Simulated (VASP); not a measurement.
# NaF (rock salt): computed properties

The numbers are results of r2SCAN meta-GGA, VASP's PBE PAW potentials (set 64) (plane waves; VASP), not measurements.

```json
{
 "space_group": "Fm-3m (225)",
 "cell": "a = 4.572 Å, b = 4.572 Å, c = 4.572 Å, α = 90.00°, β = 90.00°, γ = 90.00°",
 "volume_per_atom": "11.95 Å^3/atom",
 "band gap (over mesh and band path)": "7.41 eV",
 "smallest direct gap (over mesh and band path)": "7.41 eV",
 "hill_bulk_modulus": "56.7 GPa",
 "hill_shear_modulus": "37.4 GPa",
 "Poisson's ratio": "0.230",
 "band_edge_character": "direct, Γ to Γ",
 "density": "2.92 g/cm³",
 "mean ε∞ (independent particles)": "1.79",
 "optical Γ-point spectrum": "268 (×3) cm⁻¹ (without LO–TO splitting, which lifts the LO mode well above this)",
 "C11": "127 GPa",
 "C12": "21.6 GPa",
 "C44": "29.6 GPa"
}
```

```cif
data_F4Na4
_chemical_formula_sum 'Na4 F4'
_space_group_name_H-M_alt 'Fm-3m'
_space_group_IT_number 225
_space_group_name_Hall '-F 4 2 3'
_cell_length_a 4.57188
_cell_length_b 4.57188
_cell_length_c 4.57188
_cell_angle_alpha 90.000
_cell_angle_beta 90.000
_cell_angle_gamma 90.000
loop_
_atom_site_label
_atom_site_type_symbol
_atom_site_symmetry_multiplicity
_atom_site_Wyckoff_symbol
_atom_site_fract_x
_atom_site_fract_y
_atom_site_fract_z
_atom_site_occupancy
Na1 Na 4 a 0.00000 0.00000 0.00000 1
F1 F 4 b 0.50000 0.50000 0.50000 1
```
(The calculation used a cell of 2 atoms; values per cell refer to that cell.)

Measured: gap 11.70 eV (computed value off by -4.29 eV), as given by David Koller et al., Journal of Physics Condensed Matter (2013), arXiv:1304.4470.

The compound is NaF in the rock salt structure. It was relaxed first. Symmetry was kept, so distortions that lower it aren't found.
